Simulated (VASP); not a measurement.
# LaGa2 (P6/mmm) in VASP: notebook, part 3 of 3

VASP 6.6.1. Earlier steps stand in the parts before.

## 4. Single point, r2SCAN

This run uses another cell than the first one, of 22.97 Å³/atom.

Input file POSCAR:

```
LaGa2
1.0
    4.2352042496      0.0000000029      0.0000000000
   -2.1176021273      3.6677944689      0.0000000000
    0.0000000000      0.0000000000      4.4355975200
La Ga
1 2
Direct
    0.0000000000      0.0000000000      0.0000000000
    0.3333333333      0.6666666667      0.5000000000
    0.6666666667      0.3333333333      0.5000000000
```

Input file INCAR.step1:

```
PREC = Accurate
ENCUT = 520
ISMEAR = -1
SIGMA = 0.1
LREAL = F
LASPH = T
NELM = 100
NBANDS = 26
GGA = PE
ALGO = Normal
EDIFF = 1E-4
LWAVE = T
LCHARG = F
```

Input file INCAR.step2:

```
PREC = Accurate
ENCUT = 520
EDIFF = 1E-6
ISMEAR = -1
SIGMA = 0.1
LREAL = F
LASPH = T
NELM = 100
ALGO = Normal
ISIF = 2
LWAVE = F
LCHARG = T
METAGGA = R2SCAN
LMIXTAU = T
LELF = T
LVHAR = T
NBANDS = 26
ISTART = 1
```

Input file KPOINTS:

```
Automatic mesh
0
Gamma
  9 9 8
```

Potentials or basis: VASP PAW PBE potentials, release 64 (La, Ga_d).

Command:

```
cat potpaw_PBE.64/La/POTCAR potpaw_PBE.64/Ga_d/POTCAR > POTCAR
cp INCAR.step1 INCAR
mpirun -np 1 vasp_std > vasp.out
cp INCAR.step2 INCAR
mpirun -np 1 vasp_std > vasp.out
```

OUTCAR:

```text
PREC = Accurate
   ENCUT = 520
   EDIFF = 1E-6
   ISMEAR = -1
   LREAL = F
   LASPH = T
   NELM = 100
   ISIF = 2
   METAGGA = R2SCAN
   ISTART = 1

 ion  position               nearest neighbor table
   1  0.000  0.000  0.000-   2 3.30   3 3.30   2 3.30   3 3.30   2 3.30   2 3.30   3 3.30   3 3.30
                             3 3.30   3 3.30   2 3.30   2 3.30
   2  0.333  0.667  0.500-   3 2.45   3 2.45   3 2.45   1 3.30   1 3.30   1 3.30   1 3.30   1 3.30
                             1 3.30
   3  0.667  0.333  0.500-   2 2.45   2 2.45   2 2.45   1 3.30   1 3.30   1 3.30   1 3.30   1 3.30
                             1 3.30

  LATTYP: Found a hexagonal cell.
 ALAT       =     4.2352042496
 C/A-ratio  =     1.0473160817

  Lattice vectors:

 A1 = (   4.2352042496,   0.0000000029,   0.0000000000)
 A2 = (  -2.1176021273,   3.6677944689,   0.0000000000)
 A3 = (   0.0000000000,   0.0000000000,   4.4355975200)

Analysis of symmetry for initial positions (statically):
=====================================================================
 Subroutine PRICEL returns:
 Original cell was already a primitive cell.

 Routine SETGRP: Setting up the symmetry group for a
 hexagonal supercell.

 Subroutine GETGRP returns: Found 24 space group operations
 (whereof 24 operations were pure point group operations)
 out of a pool of 24 trial point group operations.

The static configuration has the point symmetry D_6h.

Analysis of symmetry for dynamics (positions and initial velocities):
=====================================================================
 Subroutine PRICEL returns:
 Original cell was already a primitive cell.

 Routine SETGRP: Setting up the symmetry group for a
 hexagonal supercell.

 Subroutine GETGRP returns: Found 24 space group operations
 (whereof 24 operations were pure point group operations)
 out of a pool of 24 trial point group operations.

The dynamic configuration has the point symmetry D_6h.
[... 117 lines left out ...]
   EFERMI_NEDOS =   21; number of points for ismear=-14 and -15
   IALGO  =     38    algorithm
   IMIX   =      4    mixing-type and parameters
     AMIX     =   0.40;   BMIX     =  1.00
     AMIX_MAG =   1.60;   BMIX_MAG =  1.00
  volume/ion in A,a.u.               =      22.97       154.99
  Fermi-wavevector in a.u.,A,eV,Ry     =   1.330653  2.514570 24.090995  1.770638
  Thomas-Fermi vector in A             =   2.459724
   LORBIT       =      0    0 simple, 1 ext, 2 COOP (PROOUT), +10 PAW based schemes
   METAGGA = R2SCAN    functional components
   LHFCALC =     F    Hartree Fock is set to
   AEXX    =    0.0000 exact exchange contribution
   IVDW    =     0    specifies the selected vdW correction
   LEPSILON=     F    determine dielectric tensor
   LRPA    =     F    only Hartree local field effects (RPA)
 non-spin polarized calculation
  energy-cutoff  :      520.00
  volume of cell :       68.90
 maximum number of plane-waves:      1890
 NGX is ok and might be reduce to    32
   NGX = 15   NGY = 15   NGZ = 17

 number of electron      36.9999995 magnetization

 Free energy of the ion-electron system (eV)
  ---------------------------------------------------
  ext. energy  EPLUGINS =         0.00000000
  ---------------------------------------------------
  free energy    TOTEN  =       -55.10239311 eV

  energy without entropy =      -55.05819603  energy(sigma->0) =      -55.08029457

 E-fermi :   6.9655     XC(G=0): -11.4549

 val. band max:        6.9522637806   @ k =   0.2222   0.1111   0.3750
 cond. band min:       7.0035358338   @ k =   0.2222  -0.0000   0.0000
 fundamental gap:      0.0512720532
 Fermi energy:         6.9654946080

 k-point     1 :       0.0000    0.0000    0.0000
  band No.  band energies     occupation
      1     -26.6733      2.00000
      2     -10.0111      2.00000
      3      -9.7784      2.00000
      4      -9.7784      2.00000
      5      -8.0698      2.00000
      6      -7.9859      2.00000
[... 685 lines left out ...]
     25       9.7556      0.00000
     26       9.7843      0.00000

 [... further k-points ...]

------------------------ aborting loop because EDIFF is reached ----------------------------------------

  FORCE on cell =-STRESS in cart. coord.  units (eV):
  Direction    XX          YY          ZZ          XY          YZ          ZX
  --------------------------------------------------------------------------------------
  -------------------------------------------------------------------------------------
  Total        1.5249379      1.5249379      1.1114843      0.0000000     -0.0000000     -0.0000000
  in kB       35.4593898     35.4593898     25.8453514      0.0000000     -0.0000000     -0.0000000
  external PRESSURE =      32.2547103 kB  Pullay stress =       0.0000000 kB

 VOLUME and BASIS-vectors are now :
 -----------------------------------------------------------------------------
  energy-cutoff  :      520.00
  volume of cell :       68.90
      direct lattice vectors                 reciprocal lattice vectors
     4.235204250  0.000000003  0.000000000     0.236116121  0.136321706  0.000000000
    -2.117602127  3.667794469  0.000000000    -0.000000000  0.272643412  0.000000000
     0.000000000  0.000000000  4.435597520     0.000000000  0.000000000  0.225448769

 POSITION                                       TOTAL-FORCE (eV/Angst)
 -----------------------------------------------------------------------------------
      0.00000      0.00000      0.00000        -0.000000      0.000000      0.000000
     -0.00000      2.44520      2.21780        -0.000000      0.000000      0.000000
      2.11760      1.22260      2.21780         0.000000     -0.000000     -0.000000
 -----------------------------------------------------------------------------------
    total drift:                                0.000000      0.000000     -0.000000

  FREE ENERGIE OF THE ION-ELECTRON SYSTEM (eV)
  ---------------------------------------------------
  free  energy   TOTEN  =       -55.1023931071 eV

  energy  without entropy=      -55.0581960325  energy(sigma->0) =      -55.08029457
```

OUTCAR.step1:

```text
PREC = Accurate
   ENCUT = 520
   ISMEAR = -1
   LREAL = F
   LASPH = T
[... 924 lines left out ...]
      0.00000      0.00000      0.00000         0.000000      0.000000      0.000000
     -0.00000      2.44520      2.21780        -0.000000      0.000000      0.000000
      2.11760      1.22260      2.21780         0.000000     -0.000000      0.000000
 -----------------------------------------------------------------------------------
    total drift:                                0.000000      0.000000      0.000000

  FREE ENERGIE OF THE ION-ELECTRON SYSTEM (eV)
  ---------------------------------------------------
  free  energy   TOTEN  =       -12.7915502279 eV

  energy  without entropy=      -12.7376834293  energy(sigma->0) =      -12.76461683
```

OSZICAR.step1:

```text
N       E                     dE             d eps       ncg     rms          rms(c)
DAV:   1     0.277354562540E+03    0.27735E+03   -0.15851E+04  3256   0.241E+03
DAV:   2     0.286840368574E+02   -0.24867E+03   -0.23637E+03  3708   0.397E+02
DAV:   3    -0.930842910173E+01   -0.37992E+02   -0.36605E+02  3664   0.156E+02
DAV:   4    -0.127281050436E+02   -0.34197E+01   -0.31997E+01  5572   0.387E+01
DAV:   5    -0.128812400669E+02   -0.15314E+00   -0.15228E+00  4736   0.671E+00    0.347E+00
DAV:   6    -0.128013376729E+02    0.79902E-01   -0.34823E-01  4900   0.750E+00    0.188E+00
DAV:   7    -0.127914454614E+02    0.98922E-02   -0.12323E-01  5086   0.316E+00    0.511E-01
DAV:   8    -0.127916100685E+02   -0.16461E-03   -0.13042E-02  5096   0.113E+00    0.152E-01
DAV:   9    -0.127915404917E+02    0.69577E-04   -0.13090E-03  4918   0.298E-01    0.422E-02
DAV:  10    -0.127915502279E+02   -0.97362E-05   -0.92044E-05  2784   0.127E-01
   1 F= -.12791550E+02 E0= -.12764617E+02  d E =-.538668E-01
```

Run time: 7.2 min. Hardware: 1 thread of Intel Xeon 6975P-C (Granite Rapids), shared host; peak memory 0.28 GiB.

Results:

```
Free energy            : -55.1024 eV
Pressure               : 3.2 GPa
Band gap on the k mesh : zero (an odd number of electrons rules out a gap without spin polarisation)
```

Levels at points of the mesh, in eV from the Fermi level:
```
           k point  band 17  band 18  band 19  band 20  band 21  band 22
(0.00, 0.00, 0.00)    -0.65    -0.28    -0.18     0.83     2.30     2.30
(0.00, 0.00, 0.50)     0.37     0.37     1.18     1.18     1.95     1.95
```

Caveat: the cell stands under pressure; the PAW data sets were made with another functional, which shifts forces and pressure a little; spin-orbit coupling is left out, which moves the levels of the heavy elements.

## 5. Single point, r2SCAN

This run uses another cell than the first one, of 23.45 Å³/atom.

Input file POSCAR:

```
LaGa2
1.0
    4.2644134824      0.0000000000      0.0000000000
   -2.1322067412      3.6930904080      0.0000000000
    0.0000000000      0.0000000000      4.4661888100
La Ga
1 2
Direct
    0.0000000000      0.0000000000      0.0000000000
    0.3333333333      0.6666666667      0.5000000000
    0.6666666667      0.3333333333      0.5000000000
```

Input file INCAR.step1:

```
SYSTEM = LaGa2
ALGO     = Normal         ! electronic algorithm
EDIFF    = 1E-4           ! SCF threshold, eV
ENCUT    = 520            ! plane-wave cutoff, eV
GGA      = PE             ! functional
ISMEAR   = -1             ! smearing method
LASPH    = .True.         ! aspherical terms in the spheres
LCHARG   = .False.        ! write CHGCAR
LREAL    = .False.        ! projectors in reciprocal space
LWAVE    = .True.         ! write WAVECAR
NBANDS   = 26             ! bands
NELM     = 100            ! most SCF steps
PREC     = Accurate       ! precision mode
SIGMA    = 0.1            ! smearing width, eV
```

Input file INCAR.step2:

```
SYSTEM = LaGa2
ALGO     = Normal         ! electronic algorithm
EDIFF    = 1E-6           ! SCF threshold, eV
ENCUT    = 520            ! plane-wave cutoff, eV
ISIF     = 2              ! what is computed and relaxed
ISMEAR   = -1             ! smearing method
ISTART   = 1            
LASPH    = .True.         ! aspherical terms in the spheres
LCHARG   = .True.         ! write CHGCAR
LELF     = .True.         ! ELF
LMIXTAU  = .True.       
LREAL    = .False.        ! projectors in reciprocal space
LVHAR    = .True.       
LWAVE    = .False.        ! write WAVECAR
METAGGA  = R2SCAN         ! meta-GGA
NBANDS   = 26             ! bands
NELM     = 100            ! most SCF steps
PREC     = Accurate       ! precision mode
SIGMA    = 0.1            ! smearing width, eV
```

Input file KPOINTS:

```
k-points
0
Gamma
  9 9 8
  0 0 0
```

Command:

```
cat potpaw_PBE.64/La/POTCAR potpaw_PBE.64/Ga_d/POTCAR > POTCAR
cp INCAR.step1 INCAR
mpirun -np 1 vasp_std > vasp.out
cp INCAR.step2 INCAR
mpirun -np 1 vasp_std > vasp.out
```

Wall time 6.7 min (1 thread of Intel Xeon 6975P-C (Granite Rapids), shared host); peak memory 0.28 GiB.

Results (log left out):

```
Free energy            : -55.1230 eV
Pressure               : 1.5 GPa
Band gap on the k mesh : zero (an odd number of electrons rules out a gap without spin polarisation)
```

Stress tensor (GPa, compression positive):
```
1.64 0.00 0.00
0.00 1.64 0.00
0.00 0.00 1.09
```

Levels at points of the mesh, in eV from the Fermi level:
```
           k point  band 15  band 16  band 17  band 18  band 19  band 20  band 21  band 22  band 23  band 24
(0.00, 0.00, 0.00)    -9.57    -0.64    -0.64    -0.31    -0.17     0.75     2.23     2.23     2.52     2.52
(0.00, 0.00, 0.50)    -8.43    -3.62     0.35     0.35     1.16     1.16     1.92     1.92     1.95     2.18
```

Caveat: the PAW data sets were made with another functional, which shifts forces and pressure a little; spin-orbit coupling is left out, which moves the levels of the heavy elements.

## 6. Single point, r2SCAN

Input file POSCAR:

```
LaGa2
1.0
    4.2932279614      0.0000000000      0.0000000000
   -2.1466139807      3.7180444788      0.0000000000
    0.0000000000      0.0000000000      4.4963666800
La Ga
1 2
Direct
    0.0000000000      0.0000000000      0.0000000000
    0.3333333333      0.6666666667      0.5000000000
    0.6666666667      0.3333333333      0.5000000000
```

Input file INCAR.step1:

```
PREC     = Accurate       # precision mode
ENCUT    = 520            # plane-wave cutoff, eV
ISMEAR   = -1             # smearing method
SIGMA    = 0.1            # smearing width, eV
LREAL    = False          # projectors in reciprocal space
LASPH    = True           # aspherical terms in the spheres
NELM     = 80             # most SCF steps
NBANDS   = 26             # bands
GGA      = PE             # functional
ALGO     = Normal         # electronic algorithm
EDIFF    = 1E-4           # SCF threshold, eV
LWAVE    = True           # write WAVECAR
LCHARG   = False          # write CHGCAR
```

Input file INCAR.step2:

```
PREC     = Accurate       # precision mode
ENCUT    = 520            # plane-wave cutoff, eV
EDIFF    = 1E-6           # SCF threshold, eV
ISMEAR   = -1             # smearing method
SIGMA    = 0.1            # smearing width, eV
LREAL    = False          # projectors in reciprocal space
LASPH    = True           # aspherical terms in the spheres
NELM     = 80             # most SCF steps
ALGO     = Normal         # electronic algorithm
ISIF     = 2              # what is computed and relaxed
LWAVE    = False          # write WAVECAR
LCHARG   = False          # write CHGCAR
METAGGA  = R2SCAN         # meta-GGA
LMIXTAU  = True         
NBANDS   = 26             # bands
ISTART   = 1
```

Input file KPOINTS:

```
regular mesh
0
Gamma
  9 9 8
```

Potentials or basis: VASP PAW PBE potentials, release 64 (La, Ga_d).

Command:

```
cat potpaw_PBE.64/La/POTCAR potpaw_PBE.64/Ga_d/POTCAR > POTCAR
cp INCAR.step1 INCAR
mpirun -np 1 vasp_std > vasp.out
cp INCAR.step2 INCAR
mpirun -np 1 vasp_std > vasp.out
```

Wall time 4.9 min (1 thread of Intel Xeon 6975P-C (Granite Rapids), shared host); peak memory 0.28 GiB.

The run converged. Its results:

| Item | Value |
| --- | --- |
| Free energy | -55.1295 eV |
| Pressure | 0.0 GPa |
| Band gap on the k mesh | zero (an odd number of electrons rules out a gap without spin polarisation) |

Stress tensor (GPa, compression positive):
```
 0.00  0.00  0.00
 0.00  0.00  0.00
 0.00  0.00 -0.16
```

Levels at points of the mesh, in eV from the Fermi level:
| k point | band 16 | band 17 | band 18 | band 19 | band 20 | band 21 | band 22 | band 23 |
| --- | --- | --- | --- | --- | --- | --- | --- | --- |
| (0.00, 0.00, 0.00) | -0.64 | -0.64 | -0.34 | -0.16 | 0.66 | 2.15 | 2.15 | 2.42 |
| (0.00, 0.00, 0.50) | -3.60 | 0.33 | 0.33 | 1.13 | 1.13 | 1.88 | 1.88 | 1.89 |

Caveat: the PAW data sets were made with another functional, which shifts forces and pressure a little; spin-orbit coupling is left out, which moves the levels of the heavy elements.

## 7. Summary

```csv
cell,k mesh,gap on the mesh (eV),pressure (GPa)
"a = 4.293, b = 4.293, c = 4.496 Å, angles 90.0, 90.0, 120.0°, 3 atoms",9 × 9 × 7,none,-0.1
"a = 4.206, b = 4.206, c = 4.405 Å, angles 90.0, 90.0, 120.0°, 3 atoms",9 × 9 × 8,none,5.1
"a = 4.235, b = 4.235, c = 4.436 Å, angles 90.0, 90.0, 120.0°, 3 atoms",9 × 9 × 8,none,3.2
"a = 4.264, b = 4.264, c = 4.466 Å, angles 90.0, 90.0, 120.0°, 3 atoms",9 × 9 × 8,none,1.5
"a = 4.293, b = 4.293, c = 4.496 Å, angles 90.0, 90.0, 120.0°, 3 atoms",9 × 9 × 8,none,0.0
```

Alike in all rows: task single point; level r2SCAN; potentials or basis VASP PAW PBE potentials, release 64 (La, Ga_d); no spin polarisation; cutoff (eV) 520; smearing fermi-dirac 0.1 eV.

Caveats: the PAW data sets were made with another functional, which shifts forces and pressure a little; spin-orbit coupling is left out, which moves the levels of the heavy elements; the cell stands under pressure (at least some runs).

Total energies depend on the potentials used, so only differences within one code and one set of settings carry meaning.

The gap in the log of VASP goes by the Fermi energy; the results here count the filled bands.